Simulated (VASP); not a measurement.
# BaRhO3 (Pm-3m) in VASP: notebook

Runs on BaRhO3. Level: PBEsol. Tasks: single point.

Everything below comes from runs of VASP 6.6.1. Logs are shortened: lines on timing, memory, paths and dates and some standing lists are left out, and cuts for length are marked.

### Step 1. The cell of the first run

It takes space group Pm-3m (No. 221, cubic). The conventional cell has a = 4.201 Å, b = 4.201 Å, c = 4.201 Å, α = 90.00°, β = 90.00°, γ = 90.00°. Within 3.9 Å of Ba (site symmetry m-3m) lie 12 O at 2.97 Å and 8 Rh at 3.64 Å. Within 2.8 Å of Rh (site symmetry m-3m) lie 6 O at 2.10 Å. Within 2.8 Å of O (site symmetry 4/mmm) lie 2 Rh at 2.10 Å.

### Step 2. Single point, PBEsol

INCAR

```
SYSTEM = BaRhO3
PREC = Accurate
ENCUT = 520
EDIFF = 1E-7
ISMEAR = -1
SIGMA = 0.1
LREAL = .False.
LASPH = .True.
NELM = 60
ALGO = Normal
ISIF = 2
LWAVE = .False.
LCHARG = .False.
GGA = PS
NBANDS = 30
```

KPOINTS

```
regular mesh
0
Gamma
  6 6 6
  0 0 0
```

POSCAR

```
BaRhO3
1.0
    4.2008517389      0.0000000000      0.0000000000
    0.0000000000      4.2008517389      0.0000000000
    0.0000000000      0.0000000000      4.2008517389
Ba Rh O
1 1 3
Direct
    0.0000000000      0.0000000000      0.0000000000
    0.5000000000      0.5000000000      0.5000000000
    0.5000000000      0.0000000000      0.5000000000
    0.0000000000      0.5000000000      0.5000000000
    0.5000000000      0.5000000000      0.0000000000
```

Potentials or basis: VASP PAW PBE potentials, release 64 (Ba_sv, Rh_pv, O).

Run with:

```sh
$ cat potpaw_PBE.64/Ba_sv/POTCAR potpaw_PBE.64/Rh_pv/POTCAR potpaw_PBE.64/O/POTCAR > POTCAR
$ mpirun -np 1 vasp_std > vasp.out
```

OUTCAR:

```text
SYSTEM = BaRhO3
   PREC = Accurate
   ENCUT = 520
   EDIFF = 1E-7
   ISMEAR = -1
   LREAL = .False.
   LASPH = .True.
   NELM = 60
   ISIF = 2
   GGA = PS

 ion  position               nearest neighbor table
   1  0.000  0.000  0.000-   3 2.97   4 2.97   5 2.97   3 2.97   4 2.97   4 2.97   5 2.97   4 2.97
                             3 2.97   5 2.97   3 2.97   5 2.97   2 3.64   2 3.64   2 3.64   2 3.64
   2  0.500  0.500  0.500-   3 2.10   4 2.10   5 2.10   5 2.10   3 2.10   4 2.10   1 3.64   1 3.64
                             1 3.64   1 3.64   1 3.64   1 3.64   1 3.64   1 3.64
   3  0.500  0.000  0.500-   2 2.10   2 2.10   1 2.97   1 2.97   1 2.97   1 2.97
   4  0.000  0.500  0.500-   2 2.10   2 2.10   1 2.97   1 2.97   1 2.97   1 2.97
   5  0.500  0.500  0.000-   2 2.10   2 2.10   1 2.97   1 2.97   1 2.97   1 2.97

  LATTYP: Found a simple cubic cell.
 ALAT       =     4.2008517389

  Lattice vectors:

 A1 = (   4.2008517389,   0.0000000000,   0.0000000000)
 A2 = (   0.0000000000,   4.2008517389,   0.0000000000)
 A3 = (   0.0000000000,   0.0000000000,   4.2008517389)

Analysis of symmetry for initial positions (statically):
=====================================================================
 Subroutine PRICEL returns:
 Original cell was already a primitive cell.

 Routine SETGRP: Setting up the symmetry group for a
 simple cubic supercell.

 Subroutine GETGRP returns: Found 48 space group operations
 (whereof 48 operations were pure point group operations)
 out of a pool of 48 trial point group operations.

The static configuration has the point symmetry O_h .

Analysis of symmetry for dynamics (positions and initial velocities):
=====================================================================
 Subroutine PRICEL returns:
 Original cell was already a primitive cell.

 Routine SETGRP: Setting up the symmetry group for a
 simple cubic supercell.

 Subroutine GETGRP returns: Found 48 space group operations
 (whereof 48 operations were pure point group operations)
 out of a pool of 48 trial point group operations.

The dynamic configuration has the point symmetry O_h .

 Subroutine INISYM returns: Found 48 space group operations
 (whereof 48 operations are pure point group operations),
 and found     1 'primitive' translations

----------------------------------------------------------------------------------------

[... 93 lines left out ...]
   EDIFF  = 0.1E-06   stopping-criterion for ELM
   LREAL  =      F    real-space projection
   EDIFFG = 0.1E-05   stopping-criterion for IOM
   NSW    =      0    number of steps for IOM
   IBRION =     -1    ionic relax: 0-MD 1-quasi-New 2-CG
   NFREE  =      0    steps in history (QN), initial steepest desc. (CG)
   ISIF   =      2    stress and relaxation
   ISYM   =      2    0-nonsym 1-usesym 2-fastsym
   POTIM  = 0.5000    time-step for ionic-motion
   TEBEG  =    0.0;   TEEND  =   0.0 temperature during run
   PSTRESS=    0.0 pullay stress
   NELECT =      43.0000    total number of electrons
   NUPDOWN=      -1.0000    fix difference up-down
   EMIN   =  10.00;   EMAX   =-10.00  energy-range for DOS
   EFERMI =   0.00;   METHOD = LEGACY
   ISMEAR =    -1;   SIGMA  =   0.10  broadening in eV -4-tet -1-fermi 0-gaus
   EFERMI_NEDOS =   21; number of points for ismear=-14 and -15
   IALGO  =     38    algorithm
   IMIX   =      4    mixing-type and parameters
     AMIX     =   0.40;   BMIX     =  1.00
     AMIX_MAG =   1.60;   BMIX_MAG =  1.00
  volume/ion in A,a.u.               =      14.83       100.05
  Fermi-wavevector in a.u.,A,eV,Ry     =   1.365296  2.580036 25.361728  1.864034
  Thomas-Fermi vector in A             =   2.491537
   LORBIT       =      0    0 simple, 1 ext, 2 COOP (PROOUT), +10 PAW based schemes
   GGA     = PS    functional components
   LHFCALC =     F    Hartree Fock is set to
   AEXX    =    0.0000 exact exchange contribution
   IVDW    =     0    specifies the selected vdW correction
   LEPSILON=     F    determine dielectric tensor
   LRPA    =     F    only Hartree local field effects (RPA)
 non-spin polarized calculation
  energy-cutoff  :      520.00
  volume of cell :       74.13
 maximum number of plane-waves:      2016
 NGX is ok and might be reduce to    32
   NGX = 15   NGY = 15   NGZ = 15

 number of electron      42.9999988 magnetization

 Free energy of the ion-electron system (eV)
  ---------------------------------------------------
  ext. energy  EPLUGINS =         0.00000000
  ---------------------------------------------------
  free energy    TOTEN  =       -33.42342484 eV

  energy without entropy =      -33.21205153  energy(sigma->0) =      -33.31773818

 E-fermi :   3.4860     XC(G=0): -11.0399

 val. band max:        3.4841239537   @ k =   0.5000   0.1667   0.0000
 cond. band min:       3.5037598310   @ k =   0.5000   0.1667   0.0000
 fundamental gap:      0.0196358772
 Fermi energy:         3.4859623228

 k-point     1 :       0.0000    0.0000    0.0000
  band No.  band energies     occupation
      1     -43.6640      2.00000
      2     -43.6640      2.00000
      3     -43.6640      2.00000
      4     -22.3206      2.00000
      5     -14.0320      2.00000
      6     -13.3750      2.00000
[... 649 lines left out ...]
     29      12.1470      0.00000
     30      13.7449      0.00000

------------------------ aborting loop because EDIFF is reached ----------------------------------------

  FORCE on cell =-STRESS in cart. coord.  units (eV):
  Direction    XX          YY          ZZ          XY          YZ          ZX
  --------------------------------------------------------------------------------------
  -------------------------------------------------------------------------------------
  Total       -7.7628649     -7.7628649     -7.7628649      0.0000000      0.0000000     -0.0000000
  in kB     -167.7724125   -167.7724125   -167.7724125      0.0000000      0.0000000     -0.0000000
  external PRESSURE =    -167.7724125 kB  Pullay stress =       0.0000000 kB

 VOLUME and BASIS-vectors are now :
 -----------------------------------------------------------------------------
  energy-cutoff  :      520.00
  volume of cell :       74.13
      direct lattice vectors                 reciprocal lattice vectors
     4.200851739  0.000000000  0.000000000     0.238046963  0.000000000  0.000000000
     0.000000000  4.200851739  0.000000000     0.000000000  0.238046963  0.000000000
     0.000000000  0.000000000  4.200851739     0.000000000  0.000000000  0.238046963

 POSITION                                       TOTAL-FORCE (eV/Angst)
 -----------------------------------------------------------------------------------
      0.00000      0.00000      0.00000         0.000000      0.000000      0.000000
      2.10043      2.10043      2.10043         0.000000      0.000000      0.000000
      2.10043      0.00000      2.10043         0.000000      0.000000      0.000000
      0.00000      2.10043      2.10043         0.000000      0.000000      0.000000
      2.10043      2.10043      0.00000         0.000000      0.000000      0.000000
 -----------------------------------------------------------------------------------
    total drift:                                0.000000     -0.000000     -0.000000

  FREE ENERGIE OF THE ION-ELECTRON SYSTEM (eV)
  ---------------------------------------------------
  free  energy   TOTEN  =       -33.4234248422 eV

  energy  without entropy=      -33.2120515269  energy(sigma->0) =      -33.31773818
```

OSZICAR:

```text
N       E                     dE             d eps       ncg     rms          rms(c)
DAV:   1     0.356162676621E+03    0.35616E+03   -0.24011E+04  1200   0.141E+03
DAV:   2    -0.211432904013E+02   -0.37731E+03   -0.36189E+03  1390   0.372E+02
DAV:   3    -0.409046913191E+02   -0.19761E+02   -0.19528E+02  1438   0.864E+01
DAV:   4    -0.412813493794E+02   -0.37666E+00   -0.37595E+00  1600   0.106E+01
DAV:   5    -0.412856298800E+02   -0.42805E-02   -0.42800E-02  1420   0.970E-01    0.243E+01
DAV:   6    -0.381363475510E+02    0.31493E+01   -0.10592E+02  1370   0.502E+01    0.283E+01
DAV:   7    -0.336458327438E+02    0.44905E+01   -0.24694E+01  1354   0.351E+01    0.608E+00
DAV:   8    -0.334383968490E+02    0.20744E+00   -0.17228E+00  1368   0.929E+00    0.260E+00
DAV:   9    -0.334261307810E+02    0.12266E-01   -0.77543E-02  1330   0.206E+00    0.134E+00
DAV:  10    -0.334236323590E+02    0.24984E-02   -0.12309E-02  1518   0.941E-01    0.238E-01
DAV:  11    -0.334233903612E+02    0.24200E-03   -0.12091E-03  1434   0.260E-01    0.521E-02
DAV:  12    -0.334234216307E+02   -0.31270E-04   -0.10877E-04  1386   0.654E-02    0.107E-02
DAV:  13    -0.334234250347E+02   -0.34039E-05   -0.17400E-05  1486   0.269E-02    0.665E-03
DAV:  14    -0.334234248836E+02    0.15105E-06   -0.20176E-06  1410   0.875E-03    0.200E-03
DAV:  15    -0.334234248422E+02    0.41418E-07   -0.25655E-07   988   0.427E-03
   1 F= -.33423425E+02 E0= -.33317738E+02  d E =-.211373E+00
```

stdout:

```text
POSCAR found type information on POSCAR BaRhO
 POSCAR found :  3 types and       5 ions
 scaLAPACK will be used
 -----------------------------------------------------------------------------
|                                                                             |
|                                                                             |
|     You enforced a specific xc type in the INCAR file but a different       |
|     I HOPE YOU KNOW WHAT YOU ARE DOING!                                     |
|                                                                             |
 -----------------------------------------------------------------------------

 LDA part: xc-table for (Slater+PW92), standard interpolation
 POSCAR, INCAR and KPOINTS ok, starting setup
 FFT: planning ... GRIDC
 FFT: planning ... GRID_SOFT
 FFT: planning ... GRID
 WAVECAR not read
 entering main loop
```

It took 20 s on 1 thread of Intel Xeon Platinum 8488C (Sapphire Rapids), shared host; peak memory 0.2 GiB.

Results:

* Free energy: -33.4234 eV
* Pressure: -16.8 GPa

Caveat: the PAW data sets were made with another functional, which shifts forces and pressure a little; spin-orbit coupling is left out, which moves the levels of the heavy elements; an odd number of electrons without spin polarisation forces a metal; a magnetic or distorted state may lie lower.

### Step 3. Single point, PBEsol

This run uses another cell than the first one, of 15.38 Å³/atom, 1.037 times its volume.

INCAR, as its differences from that of step 2:

```diff
@@ -3,3 +3,3 @@
 ENCUT = 520
-EDIFF = 1E-7
+EDIFF = 1E-6
 ISMEAR = -1
```

KPOINTS

```
Automatic mesh
0
Gamma
  6 6 6
  0 0 0
```

POSCAR, as its differences from that of step 2:

```diff
@@ -2,5 +2,5 @@
 1.0
-    4.2008517389      0.0000000000      0.0000000000
-    0.0000000000      4.2008517389      0.0000000000
-    0.0000000000      0.0000000000      4.2008517389
+    4.2520866876      0.0000000000      0.0000000000
+    0.0000000000      4.2520866876      0.0000000000
+    0.0000000000      0.0000000000      4.2520866876
 Ba Rh O
```

Potentials or basis: VASP PAW PBE potentials, release 64 (Ba_sv, Rh_pv, O).

Run with:

```sh
$ cat potpaw_PBE.64/Ba_sv/POTCAR potpaw_PBE.64/Rh_pv/POTCAR potpaw_PBE.64/O/POTCAR > POTCAR
$ mpirun -np 1 vasp_std > vasp.out
```

Run time: 21 s. Hardware: 1 thread of Intel Xeon Platinum 8488C (Sapphire Rapids), shared host; peak memory 0.2 GiB.

The run converged. Its results:

```yaml
Free_energy: -33.1174 eV
Pressure: -19.2 GPa
```

Levels at points of the mesh, in eV from the Fermi level:
| k point | band 18 | band 19 | band 20 | band 21 | band 22 | band 23 | band 24 | band 25 |
| --- | --- | --- | --- | --- | --- | --- | --- | --- |
| (0.00, 0.00, 0.00) | -1.60 | -1.60 | -1.15 | -1.15 | -1.15 | -0.88 | -0.88 | 4.19 |
| (0.50, 0.00, 0.00) | -2.16 | -1.59 | -1.59 | -0.88 | 0.07 | 0.07 | 1.56 | 5.72 |
| (0.50, 0.50, 0.00) | -1.67 | -0.84 | -0.07 | -0.07 | 0.08 | 0.20 | 3.76 | 6.16 |
| (0.50, 0.50, 0.50) | -0.77 | -0.77 | 0.43 | 0.43 | 0.43 | 3.76 | 3.76 | 5.27 |

Caveat: the PAW data sets were made with another functional, which shifts forces and pressure a little; spin-orbit coupling is left out, which moves the levels of the heavy elements; an odd number of electrons without spin polarisation forces a metal; a magnetic or distorted state may lie lower.

### Step 4. Single point, PBEsol

This run uses another cell than the first one, of 12.63 Å³/atom, 0.852 times its volume.

INCAR

```
SYSTEM = BaRhO3
  PREC = Accurate
  ENCUT = 600
  EDIFF = 1E-6
  ISMEAR = -1
  SIGMA = 0.1
  LREAL = .False.
  LASPH = .True.
  NELM = 120
  ALGO = Normal
  ISIF = 2
  LWAVE = .False.
  LCHARG = .True.
  GGA = PS
  LELF = .True.
  LVHAR = .True.
  NBANDS = 30
  GGA_COMPAT = .False.
```

KPOINTS

```
regular mesh
0
Gamma
  6 6 6
  0 0 0
```

POSCAR, as its differences from that of step 3:

```diff
@@ -2,5 +2,5 @@
 1.0
-    4.2520866876      0.0000000000      0.0000000000
-    0.0000000000      4.2520866876      0.0000000000
-    0.0000000000      0.0000000000      4.2520866876
+    3.9822211825      0.0000000000      0.0000000000
+    0.0000000000      3.9822211825      0.0000000000
+    0.0000000000      0.0000000000      3.9822211825
 Ba Rh O
```

Potentials or basis: VASP PAW PBE potentials, release 64 (Ba_sv, Rh_sv_GW, O).

Run with:

```sh
$ cat potpaw_PBE.64/Ba_sv/POTCAR potpaw_PBE.64/Rh_sv_GW/POTCAR potpaw_PBE.64/O/POTCAR > POTCAR
$ mpirun -np 1 vasp_std > vasp.out
```

Wall time 66 s (1 thread of AMD EPYC 9R45 (Zen 5), shared host); peak memory 0.18 GiB.

Results (log left out):

```yaml
Free_energy: -33.1719 eV
Pressure: 2.1 GPa
```

Levels at points of the mesh, in eV from the Fermi level:
| k point | band 20 | band 21 | band 22 | band 23 | band 24 | band 25 | band 26 | band 27 |
| --- | --- | --- | --- | --- | --- | --- | --- | --- |
| (0.00, 0.00, 0.00) | -2.41 | -1.61 | -1.61 | -1.61 | -0.78 | -0.78 | 3.91 | 3.91 |
| (0.50, 0.00, 0.00) | -2.31 | -2.31 | -0.77 | 0.01 | 0.01 | 2.36 | 5.97 | 6.53 |
| (0.50, 0.50, 0.00) | -1.37 | -0.18 | -0.18 | 0.06 | 0.66 | 4.92 | 6.72 | 7.14 |
| (0.50, 0.50, 0.50) | -1.28 | 0.63 | 0.63 | 0.63 | 4.92 | 4.92 | 5.53 | 5.53 |

Caveat: the PAW data sets were made with another functional, which shifts forces and pressure a little; spin-orbit coupling is left out, which moves the levels of the heavy elements; an odd number of electrons without spin polarisation forces a metal; a magnetic or distorted state may lie lower.

### Step 5. Single point, PBEsol

This run uses another cell than the first one, of 13.73 Å³/atom, 0.926 times its volume.

INCAR

```
SYSTEM = BaRhO3
PREC = Accurate
ENCUT = 600
EDIFF = 1E-6
ISMEAR = -1
SIGMA = 0.1
LREAL = .FALSE.
LASPH = .TRUE.
NELM = 120
ALGO = Normal
ISIF = 2
LWAVE = .FALSE.
LCHARG = .TRUE.
GGA = PS
LELF = .TRUE.
LVHAR = .TRUE.
NBANDS = 30
GGA_COMPAT = .FALSE.
```

KPOINTS

```
regular mesh
0
G
  6 6 6
  0 0 0
```

POSCAR, as its differences from that of step 4:

```diff
@@ -2,5 +2,5 @@
 1.0
-    3.9822211825      0.0000000000      0.0000000000
-    0.0000000000      3.9822211825      0.0000000000
-    0.0000000000      0.0000000000      3.9822211825
+    4.0944550000      0.0000000000      0.0000000000
+    0.0000000000      4.0944550000      0.0000000000
+    0.0000000000      0.0000000000      4.0944550000
 Ba Rh O
```

Run with:

```sh
$ cat potpaw_PBE.64/Ba_sv/POTCAR potpaw_PBE.64/Rh_sv_GW/POTCAR potpaw_PBE.64/O/POTCAR > POTCAR
$ mpirun -np 1 vasp_std > vasp.out
```

Run time: 30 s. Hardware: 1 thread of Intel Xeon 6975P-C (Granite Rapids), shared host; peak memory 0.25 GiB.

Results (log left out):

| Property | Result |
| --- | --- |
| Free energy | -33.0415 eV |
| Pressure | -9.8 GPa |

Levels at points of the mesh, in eV from the Fermi level:
```csv
k point,band 21,band 22,band 23,band 24,band 25,band 26
"(0.00, 0.00, 0.00)",-1.40,-1.40,-1.40,-0.83,-0.83,4.06
"(0.50, 0.00, 0.00)",-1.98,-0.83,0.04,0.04,1.99,5.88
"(0.50, 0.50, 0.00)",-0.12,-0.12,0.08,0.44,4.40,6.49
"(0.50, 0.50, 0.50)",0.54,0.54,0.54,4.40,4.40,5.43
```

Caveat: the PAW data sets were made with another functional, which shifts forces and pressure a little; spin-orbit coupling is left out, which moves the levels of the heavy elements; an odd number of electrons without spin polarisation forces a metal; a magnetic or distorted state may lie lower.

### Step 6. Single point, PBEsol

This run uses another cell than the first one, of 14.28 Å³/atom, 0.963 times its volume.

INCAR

```
PREC     = Accurate       # precision mode
ENCUT    = 600            # plane-wave cutoff, eV
EDIFF    = 1E-6           # SCF threshold, eV
ISMEAR   = -1             # smearing method
SIGMA    = 0.1            # smearing width, eV
LREAL    = F              # projectors in reciprocal space
LASPH    = T              # aspherical terms in the spheres
NELM     = 120            # most SCF steps
ALGO     = Normal         # electronic algorithm
ISIF     = 2              # what is computed and relaxed
LWAVE    = F              # write WAVECAR
LCHARG   = F              # write CHGCAR
GGA      = PS             # functional
NBANDS   = 30             # bands
GGA_COMPAT= F
```

KPOINTS

```
regular mesh
0
Gamma
  6 6 6
```

POSCAR, as its differences from that of step 5:

```diff
@@ -2,5 +2,5 @@
 1.0
-    4.0944550000      0.0000000000      0.0000000000
-    0.0000000000      4.0944550000      0.0000000000
-    0.0000000000      0.0000000000      4.0944550000
+    4.1483355868      0.0000000000      0.0000000000
+    0.0000000000      4.1483355868      0.0000000000
+    0.0000000000      0.0000000000      4.1483355868
 Ba Rh O
```

Potentials or basis: VASP PAW PBE potentials, release 64 (Ba_sv, Rh_sv_GW, O).

Run with:

```sh
$ cat potpaw_PBE.64/Ba_sv/POTCAR potpaw_PBE.64/Rh_sv_GW/POTCAR potpaw_PBE.64/O/POTCAR > POTCAR
$ mpirun -np 1 vasp_std > vasp.out
```

Wall time 2.2 min (1 thread of AMD EPYC 7R43 (Zen 3), shared host); peak memory 0.21 GiB.

Results (log left out):

```
Free energy : -32.8455 eV
Pressure    : -13.8 GPa
```

Levels at points of the mesh, in eV from the Fermi level:
```
           k point  band 20  band 21  band 22  band 23  band 24  band 25  band 26  band 27
(0.00, 0.00, 0.00)    -1.88    -1.31    -1.31    -1.31    -0.85    -0.85     4.11     4.11
(0.50, 0.00, 0.00)    -1.84    -1.84    -0.85     0.05     0.05     1.84     5.82     6.18
(0.50, 0.50, 0.00)    -1.01    -0.10    -0.10     0.08     0.35     4.17     6.38     6.83
(0.50, 0.50, 0.50)    -0.94     0.50     0.50     0.50     4.17     4.17     5.37     5.37
```

Caveat: the PAW data sets were made with another functional, which shifts forces and pressure a little; spin-orbit coupling is left out, which moves the levels of the heavy elements; an odd number of electrons without spin polarisation forces a metal; a magnetic or distorted state may lie lower.

### Step 7. The runs side by side

```csv
potentials or basis,cell,cutoff (eV),second run,gap on the mesh (eV),pressure (GPa)
"VASP PAW PBE potentials, release 64 (Ba_sv, Rh_pv, O)","a = 4.201 Å, 5 atoms",520,-,none,-16.8
"VASP PAW PBE potentials, release 64 (Ba_sv, Rh_pv, O)","a = 4.252 Å, 5 atoms",520,-,none,-19.2
"VASP PAW PBE potentials, release 64 (Ba_sv, Rh_sv_GW, O)","a = 3.982 Å, 5 atoms",600,valence_matched,none,2.1
"VASP PAW PBE potentials, release 64 (Ba_sv, Rh_sv_GW, O)","a = 4.094 Å, 5 atoms",600,valence_matched,none,-9.8
"VASP PAW PBE potentials, release 64 (Ba_sv, Rh_sv_GW, O)","a = 4.148 Å, 5 atoms",600,valence_matched,none,-13.8
```

Alike in all rows: task single point; level PBEsol; no spin polarisation; k mesh 6 × 6 × 6; smearing fermi-dirac 0.1 eV.

Caveats: the PAW data sets were made with another functional, which shifts forces and pressure a little; spin-orbit coupling is left out, which moves the levels of the heavy elements; an odd number of electrons without spin polarisation forces a metal; a magnetic or distorted state may lie lower.

Total energies depend on the potentials used, so only differences within one code and one set of settings carry meaning.
